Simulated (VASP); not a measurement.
# TlBi2 (P6/mmm) in VASP: further runs

Runs on TlBi2. Level: r2SCAN. Tasks: single point.

Everything below comes from runs of VASP 6.6.1. Logs are shortened: lines on timing, memory, paths and dates and some standing lists are left out, and cuts for length are marked.

## Step 1: The cell of the first run

Symmetry: P6/mmm, No. 191, hexagonal system. The conventional cell has a = 5.661 Å, b = 5.661 Å, c = 3.365 Å, α = 90.00°, β = 90.00°, γ = 120.00°. Tl (site symmetry 6/mmm) has 2 Tl at 3.37 Å and 12 Bi at 3.68 Å within 4.4 Å. Bi (site symmetry -6m2) has 5 Bi at 3.27 to 3.37 Å and 6 Tl at 3.68 Å within 4.3 Å.

## Step 2: Single point, r2SCAN

File POSCAR:

```
TlBi2
1.0
    5.6606907571      0.0000000000      0.0000000000
   -2.8303448827      4.9023010946      0.0000000000
    0.0000000000      0.0000000000      3.3652356936
Tl Bi
1 2
Direct
    0.0000000000      0.0000000000      0.0000000000
    0.6666666667      0.3333333333      0.5000000000
    0.3333333333      0.6666666667      0.5000000000
```

File INCAR.step1:

```
PREC = Accurate
ENCUT = 520
ISMEAR = -1
SIGMA = 0.1
LREAL = F
LASPH = T
NELM = 80
NBANDS = 28
GGA = PE
ALGO = Normal
EDIFF = 1E-4
LWAVE = T
LCHARG = F
```

File INCAR.step2:

```
PREC = Accurate
ENCUT = 520
EDIFF = 1E-6
ISMEAR = -1
SIGMA = 0.1
LREAL = F
LASPH = T
NELM = 80
ALGO = Normal
ISIF = 2
LWAVE = F
LCHARG = F
METAGGA = R2SCAN
LMIXTAU = T
NBANDS = 28
ISTART = 1
```

File KPOINTS:

```
regular mesh
0
Gamma
  7 7 10
```

Potentials or basis: VASP PAW PBE potentials, release 64 (Tl_d, Bi_d).

On the command line:

```sh
cat potpaw_PBE.64/Tl_d/POTCAR potpaw_PBE.64/Bi_d/POTCAR > POTCAR
cp INCAR.step1 INCAR
mpirun -np 1 vasp_std > vasp.out
cp INCAR.step2 INCAR
mpirun -np 1 vasp_std > vasp.out
```

OUTCAR:

```text
PREC = Accurate
   ENCUT = 520
   EDIFF = 1E-6
   ISMEAR = -1
   LREAL = F
   LASPH = T
   NELM = 80
   ISIF = 2
   METAGGA = R2SCAN
   ISTART = 1

 ion  position               nearest neighbor table
   1  0.000  0.000  0.000-   3 3.68   3 3.68   2 3.68   2 3.68   2 3.68   3 3.68   2 3.68   3 3.68
                             2 3.68   2 3.68   3 3.68   3 3.68
   2  0.667  0.333  0.500-   3 3.27   3 3.27   3 3.27   1 3.68   1 3.68   1 3.68   1 3.68   1 3.68
                             1 3.68
   3  0.333  0.667  0.500-   2 3.27   2 3.27   2 3.27   1 3.68   1 3.68   1 3.68   1 3.68   1 3.68
                             1 3.68

  LATTYP: Found a hexagonal cell.
 ALAT       =     5.6606907571
 C/A-ratio  =     0.5944920572

  Lattice vectors:

 A1 = (   5.6606907571,   0.0000000000,   0.0000000000)
 A2 = (  -2.8303448827,   4.9023010946,   0.0000000000)
 A3 = (   0.0000000000,   0.0000000000,   3.3652356936)

Analysis of symmetry for initial positions (statically):
=====================================================================
 Subroutine PRICEL returns:
 Original cell was already a primitive cell.

 Routine SETGRP: Setting up the symmetry group for a
 hexagonal supercell.

 Subroutine GETGRP returns: Found 24 space group operations
 (whereof 24 operations were pure point group operations)
 out of a pool of 24 trial point group operations.

The static configuration has the point symmetry D_6h.

Analysis of symmetry for dynamics (positions and initial velocities):
=====================================================================
 Subroutine PRICEL returns:
 Original cell was already a primitive cell.

 Routine SETGRP: Setting up the symmetry group for a
 hexagonal supercell.

 Subroutine GETGRP returns: Found 24 space group operations
 (whereof 24 operations were pure point group operations)
 out of a pool of 24 trial point group operations.

The dynamic configuration has the point symmetry D_6h.

 Subroutine INISYM returns: Found 24 space group operations
 (whereof 24 operations are pure point group operations),
 and found     1 'primitive' translations

----------------------------------------------------------------------------------------

                                     Primitive cell

  volume of cell :      93.3867

  direct lattice vectors                    reciprocal lattice vectors
     5.660690757  0.000000000  0.000000000     0.176656886  0.101992901  0.000000000
    -2.830344883  4.902301095  0.000000000     0.000000000  0.203985839  0.000000000
     0.000000000  0.000000000  3.365235694     0.000000000  0.000000000  0.297156007

  length of vectors
     5.660690757  5.660689726  3.365235694     0.203985801  0.203985839  0.297156007

  position of ions in fractional coordinates (direct lattice)
     0.000000000  0.000000000  0.000000000
     0.666666667  0.333333333  0.500000000
     0.333333333  0.666666667  0.500000000

  ion indices of the primitive-cell ions
   primitive index   ion index
                 1           1
                 2           2
                 3           3

----------------------------------------------------------------------------------------

 KPOINTS: regular mesh

Automatic generation of k-mesh.
 Grid dimensions read from file:
 generate k-points for:    7    7   10

 Generating k-lattice:

  Cartesian coordinates                     Fractional coordinates (reciprocal lattice)
     0.025236698  0.014570414  0.000000000     0.142857143  0.000000000  0.000000000
     0.000000000  0.029140834  0.000000000     0.000000000  0.142857143  0.000000000
     0.000000000  0.000000000  0.029715601     0.000000000  0.000000000  0.100000000

  Length of vectors
     0.029140829  0.029140834  0.029715601

  Shift w.r.t. Gamma in fractional coordinates (k-lattice)
     0.000000000  0.000000000  0.000000000

 Subroutine IBZKPT returns following result:
 ===========================================

 Found     48 irreducible k-points:

 Following reciprocal coordinates:
            Coordinates               Weight
  0.000000  0.000000  0.000000      1.000000
  0.142857  0.000000  0.000000      6.000000
  0.285714  0.000000  0.000000      6.000000
  0.428571  0.000000  0.000000      6.000000
  0.142857  0.142857  0.000000      6.000000
  0.285714  0.142857  0.000000     12.000000
[... 16 lines left out ...]
  0.428571  0.142857  0.200000     12.000000
  0.285714  0.285714  0.200000     12.000000
 [... further k-points ...]
   k-points           NKPTS =     48   k-points in BZ     NKDIM =     48   number of bands    NBANDS=     28
   number of dos      NEDOS =    301   number of ions     NIONS =      3
   total plane-waves  NPLWV =  49392
   dimension x,y,z NGX =    42 NGY =   42 NGZ =   28
   dimension x,y,z NGXF=    84 NGYF=   84 NGZF=   56
   ions per type =               1   2
   NGX,Y,Z   is equivalent  to a cutoff of  12.33, 12.33, 13.83 a.u.
   NGXF,Y,Z  is equivalent  to a cutoff of  24.67, 24.67, 27.66 a.u.
 SYSTEM =  unknown system
   PREC   = accura    normal or accurate (medium, high low for compatibility)
   ISTART =      1    job   : 0-new  1-cont  2-samecut
   ICHARG =      0    charge: 1-file 2-atom 10-const
   ISPIN  =      1    spin polarized calculation?
   LNONCOLLINEAR =      F non collinear calculations
   LSORBIT =      F    spin-orbit coupling
   LASPH  =      T    aspherical Exc in radial PAW
   ENCUT  =  520.0 eV  38.22 Ry    6.18 a.u.  10.53 10.53  6.26*2*pi/ulx,y,z
   NELM   =     80;   NELMIN=  2; NELMDL=  0     # of ELM steps
   EDIFF  = 0.1E-05   stopping-criterion for ELM
   LREAL  =      F    real-space projection
   EDIFFG = 0.1E-04   stopping-criterion for IOM
   NSW    =      0    number of steps for IOM
   IBRION =     -1    ionic relax: 0-MD 1-quasi-New 2-CG
   NFREE  =      0    steps in history (QN), initial steepest desc. (CG)
   ISIF   =      2    stress and relaxation
   ISYM   =      2    0-nonsym 1-usesym 2-fastsym
   POTIM  = 0.5000    time-step for ionic-motion
   TEBEG  =    0.0;   TEEND  =   0.0 temperature during run
   PSTRESS=    0.0 pullay stress
   NELECT =      43.0000    total number of electrons
   NUPDOWN=      -1.0000    fix difference up-down
   EMIN   =  10.00;   EMAX   =-10.00  energy-range for DOS
   EFERMI =   0.00;   METHOD = LEGACY
   ISMEAR =    -1;   SIGMA  =   0.10  broadening in eV -4-tet -1-fermi 0-gaus
   EFERMI_NEDOS =   21; number of points for ismear=-14 and -15
   IALGO  =     38    algorithm
   IMIX   =      4    mixing-type and parameters
     AMIX     =   0.40;   BMIX     =  1.00
     AMIX_MAG =   1.60;   BMIX_MAG =  1.00
  volume/ion in A,a.u.               =      31.13       210.07
  Fermi-wavevector in a.u.,A,eV,Ry     =   1.264162  2.388920 21.743541  1.598105
  Thomas-Fermi vector in A             =   2.397481
   LORBIT       =      0    0 simple, 1 ext, 2 COOP (PROOUT), +10 PAW based schemes
   METAGGA = R2SCAN    functional components
   LHFCALC =     F    Hartree Fock is set to
   AEXX    =    0.0000 exact exchange contribution
   IVDW    =     0    specifies the selected vdW correction
   LEPSILON=     F    determine dielectric tensor
   LRPA    =     F    only Hartree local field effects (RPA)
 non-spin polarized calculation
  energy-cutoff  :      520.00
  volume of cell :       93.39
 maximum number of plane-waves:      2528
 NGX is ok and might be reduce to    42
   NGX = 21   NGY = 21   NGZ = 13

 number of electron      42.9999993 magnetization

 Free energy of the ion-electron system (eV)
  ---------------------------------------------------
  ext. energy  EPLUGINS =         0.00000000
  ---------------------------------------------------
  free energy    TOTEN  =      -170.13928088 eV

  energy without entropy =     -170.09371781  energy(sigma->0) =     -170.11649935

 E-fermi :   7.1901     XC(G=0): -10.7805

 val. band max:        7.1572949021   @ k =   0.1429   0.0000   0.2000
 cond. band min:       7.2144222276   @ k =   0.1429   0.0000   0.3000
 fundamental gap:      0.0571273255
 Fermi energy:         7.1901190580

 k-point     1 :       0.0000    0.0000    0.0000
  band No.  band energies     occupation
      1     -16.5367      2.00000
      2     -16.4517      2.00000
      3     -16.4517      2.00000
      4     -16.4191      2.00000
      5     -16.3545      2.00000
      6     -16.3545      2.00000
[... 20 lines left out ...]
     27      14.2821      0.00000
     28      16.3993      0.00000

 k-point     2 :       0.1429    0.0000    0.0000
  band No.  band energies     occupation
      1     -16.5354      2.00000
      2     -16.4694      2.00000
      3     -16.4644      2.00000
      4     -16.4105      2.00000
      5     -16.3551      2.00000
      6     -16.3520      2.00000
[... 20 lines left out ...]
     27      14.3750      0.00000
     28      16.0718      0.00000

 k-point     3 :       0.2857    0.0000    0.0000
  band No.  band energies     occupation
      1     -16.5316      2.00000
      2     -16.4950      2.00000
      3     -16.4858      2.00000
      4     -16.4054      2.00000
      5     -16.3570      2.00000
      6     -16.3461      2.00000
[... 20 lines left out ...]
     27      14.6424      0.00000
     28      15.4287      0.00000

 k-point     4 :       0.4286    0.0000    0.0000
  band No.  band energies     occupation
      1     -16.5261      2.00000
      2     -16.5132      2.00000
      3     -16.4994      2.00000
      4     -16.4049      2.00000
      5     -16.3585      2.00000
      6     -16.3398      2.00000
[... 578 lines left out ...]
     27      12.1076      0.00000
     28      14.9333      0.00000

 k-point    23 :       0.4286    0.1429    0.2000
  band No.  band energies     occupation
      1     -16.5143      2.00000
      2     -16.4821      2.00000
      3     -16.4557      2.00000
      4     -16.3885      2.00000
      5     -16.3624      2.00000
      6     -16.3423      2.00000
[... 20 lines left out ...]
     27      11.8926      0.00000
     28      14.6909      0.00000

 k-point    24 :       0.2857    0.2857    0.2000
  band No.  band energies     occupation
      1     -16.5210      2.00000
      2     -16.4708      2.00000
      3     -16.4617      2.00000
      4     -16.3896      2.00000
      5     -16.3572      2.00000
      6     -16.3432      2.00000
[... 20 lines left out ...]
     27      12.1366      0.00000
     28      15.7761      0.00000

 [... further k-points ...]
[... 5 lines left out ...]
  --------------------------------------------------------------------------------------
  -------------------------------------------------------------------------------------
  Total        0.7738217      0.7738215      0.9777304      0.0000001      0.0000000      0.0000000
  in kB       13.2759806     13.2759757     16.7743159      0.0000013      0.0000000      0.0000000
  external PRESSURE =      14.4420907 kB  Pullay stress =       0.0000000 kB

 VOLUME and BASIS-vectors are now :
 -----------------------------------------------------------------------------
  energy-cutoff  :      520.00
  volume of cell :       93.39
      direct lattice vectors                 reciprocal lattice vectors
     5.660690757  0.000000000  0.000000000     0.176656886  0.101992901  0.000000000
    -2.830344883  4.902301095  0.000000000     0.000000000  0.203985839  0.000000000
     0.000000000  0.000000000  3.365235694     0.000000000  0.000000000  0.297156007

 POSITION                                       TOTAL-FORCE (eV/Angst)
 -----------------------------------------------------------------------------------
      0.00000      0.00000      0.00000        -0.000000      0.000000      0.000000
      2.83035      1.63410      1.68262         0.000000      0.000000      0.000000
      0.00000      3.26820      1.68262        -0.000000     -0.000000      0.000000
 -----------------------------------------------------------------------------------
    total drift:                                0.000000      0.000000     -0.000000

  FREE ENERGIE OF THE ION-ELECTRON SYSTEM (eV)
  ---------------------------------------------------
  free  energy   TOTEN  =      -170.1392808846 eV

  energy  without entropy=     -170.0937178086  energy(sigma->0) =     -170.11649935
```

Wall time 4.9 min (1 thread of Intel Xeon 6975P-C, shared host); peak memory 0.3 GiB.

Results:

```yaml
Free_energy: -170.1393 eV
Pressure: 1.4 GPa
```

Levels at points of the mesh, in eV from the Fermi level:
```
           k point  band 20  band 21  band 22  band 23  band 24  band 25
(0.00, 0.00, 0.00)    -3.42    -1.94    -1.94     2.38     5.82     6.96
(0.00, 0.00, 0.50)    -1.97    -1.93    -1.93    -0.27     1.56     1.56
```

Caveat: the PAW data sets were made with another functional, which shifts forces and pressure a little; spin-orbit coupling is left out, which moves the levels of the heavy elements.

## Step 3: Single point, r2SCAN

This run uses another cell than the first one, of 31.93 Å³/atom, 1.026 times its volume.

File POSCAR:

```
TlBi2
1.0
    5.7086650000      0.0000000000      0.0000000000
   -2.8543320000      4.9438480000      0.0000000000
    0.0000000000      0.0000000000      3.3937560000
Tl Bi
1 2
Direct
    0.0000000000      0.0000000000      0.0000000000
    0.6666666667      0.3333333333      0.5000000000
    0.3333333333      0.6666666667      0.5000000000
```

INCAR.step1, as its differences from that of step 2:

```diff
@@ -6,3 +6,3 @@
 LASPH = T
-NELM = 80
+NELM = 100
 NBANDS = 28
```

File INCAR.step2:

```
PREC = Accurate
ENCUT = 520
EDIFF = 1E-6
ISMEAR = -1
SIGMA = 0.1
LREAL = F
LASPH = T
NELM = 100
ALGO = Normal
ISIF = 2
LWAVE = F
LCHARG = T
METAGGA = R2SCAN
LMIXTAU = T
LELF = T
LVHAR = T
NBANDS = 28
ISTART = 1
```

KPOINTS is that of step 2.

Potentials or basis: VASP PAW PBE potentials, release 64 (Tl_d, Bi_d).

On the command line:

```sh
cat potpaw_PBE.64/Tl_d/POTCAR potpaw_PBE.64/Bi_d/POTCAR > POTCAR
cp INCAR.step1 INCAR
mpirun -np 1 vasp_std > vasp.out
cp INCAR.step2 INCAR
mpirun -np 1 vasp_std > vasp.out
```

OUTCAR:

```text
PREC = Accurate
   ENCUT = 520
   EDIFF = 1E-6
   ISMEAR = -1
   LREAL = F
   LASPH = T
   NELM = 100
   ISIF = 2
   METAGGA = R2SCAN
   ISTART = 1

 ion  position               nearest neighbor table
   1  0.000  0.000  0.000-   3 3.71   3 3.71   2 3.71   2 3.71   2 3.71   3 3.71   2 3.71   3 3.71
                             2 3.71   2 3.71   3 3.71   3 3.71
   2  0.667  0.333  0.500-   3 3.30   3 3.30   3 3.30   1 3.71   1 3.71   1 3.71   1 3.71   1 3.71
                             1 3.71
   3  0.333  0.667  0.500-   2 3.30   2 3.30   2 3.30   1 3.71   1 3.71   1 3.71   1 3.71   1 3.71
                             1 3.71
[... 935 lines left out ...]
     28      15.4115      0.00000

 [... further k-points ...]
[... 5 lines left out ...]
  --------------------------------------------------------------------------------------
  -------------------------------------------------------------------------------------
  Total        0.0579555      0.0579555      0.3249456      0.0000000      0.0000000     -0.0000000
  in kB        0.9694490      0.9694487      5.4355185      0.0000001      0.0000000     -0.0000000
  external PRESSURE =       2.4581387 kB  Pullay stress =       0.0000000 kB

 VOLUME and BASIS-vectors are now :
 -----------------------------------------------------------------------------
  energy-cutoff  :      520.00
  volume of cell :       95.78
      direct lattice vectors                 reciprocal lattice vectors
     5.708665000  0.000000000  0.000000000     0.175172304  0.101135778  0.000000000
    -2.854332000  4.943848000  0.000000000     0.000000000  0.202271591  0.000000000
     0.000000000  0.000000000  3.393756000     0.000000000  0.000000000  0.294658779

 POSITION                                       TOTAL-FORCE (eV/Angst)
 -----------------------------------------------------------------------------------
      0.00000      0.00000      0.00000        -0.000000      0.000000     -0.000000
      2.85433      1.64795      1.69688        -0.000000     -0.000000     -0.000000
      0.00000      3.29590      1.69688         0.000000      0.000000      0.000000
 -----------------------------------------------------------------------------------
    total drift:                                0.000000      0.000000     -0.000000

  FREE ENERGIE OF THE ION-ELECTRON SYSTEM (eV)
  ---------------------------------------------------
  free  energy   TOTEN  =      -170.1529308884 eV

  energy  without entropy=     -170.1070932129  energy(sigma->0) =     -170.13001205
```

OUTCAR.step1:

```text
PREC = Accurate
   ENCUT = 520
   ISMEAR = -1
   LREAL = F
   LASPH = T
[... 971 lines left out ...]
      0.00000      0.00000      0.00000        -0.000000      0.000000      0.000000
      2.85433      1.64795      1.69688         0.000000     -0.000000     -0.000000
      0.00000      3.29590      1.69688        -0.000000      0.000000      0.000000
 -----------------------------------------------------------------------------------
    total drift:                                0.000000      0.000000     -0.000000

  FREE ENERGIE OF THE ION-ELECTRON SYSTEM (eV)
  ---------------------------------------------------
  free  energy   TOTEN  =       -10.0794360750 eV

  energy  without entropy=      -10.0315963271  energy(sigma->0) =      -10.05551620
```

OSZICAR.step1:

```text
N       E                     dE             d eps       ncg     rms          rms(c)
DAV:   1     0.422346188230E+03    0.42235E+03   -0.22357E+04  2688   0.173E+03
DAV:   2     0.266716094911E+02   -0.39567E+03   -0.38791E+03  2708   0.472E+02
DAV:   3    -0.879538439899E+01   -0.35467E+02   -0.34904E+02  3140   0.153E+02
DAV:   4    -0.100453846515E+02   -0.12500E+01   -0.12458E+01  2992   0.292E+01
DAV:   5    -0.101063876247E+02   -0.61003E-01   -0.60998E-01  3720   0.624E+00    0.209E+00
DAV:   6    -0.100826271789E+02    0.23760E-01   -0.64185E-02  3072   0.212E+00    0.146E+00
DAV:   7    -0.100794753537E+02    0.31518E-02   -0.29959E-02  2896   0.150E+00    0.479E-01
DAV:   8    -0.100794211603E+02    0.54193E-04   -0.38694E-03  2872   0.447E-01    0.483E-02
DAV:   9    -0.100794360750E+02   -0.14915E-04   -0.27075E-04  2544   0.116E-01
   1 F= -.10079436E+02 E0= -.10055516E+02  d E =-.478397E-01
```

Run time: 4.8 min. Hardware: 1 thread of Intel Xeon 6975P-C, shared host; peak memory 0.3 GiB.

What came out:

| Property | Result |
| --- | --- |
| Free energy | -170.1529 eV |
| Pressure | 0.2 GPa |

Stress tensor (GPa, compression positive):
```
0.10 0.00 0.00
0.00 0.10 0.00
0.00 0.00 0.54
```

Caveat: the PAW data sets were made with another functional, which shifts forces and pressure a little; spin-orbit coupling is left out, which moves the levels of the heavy elements.
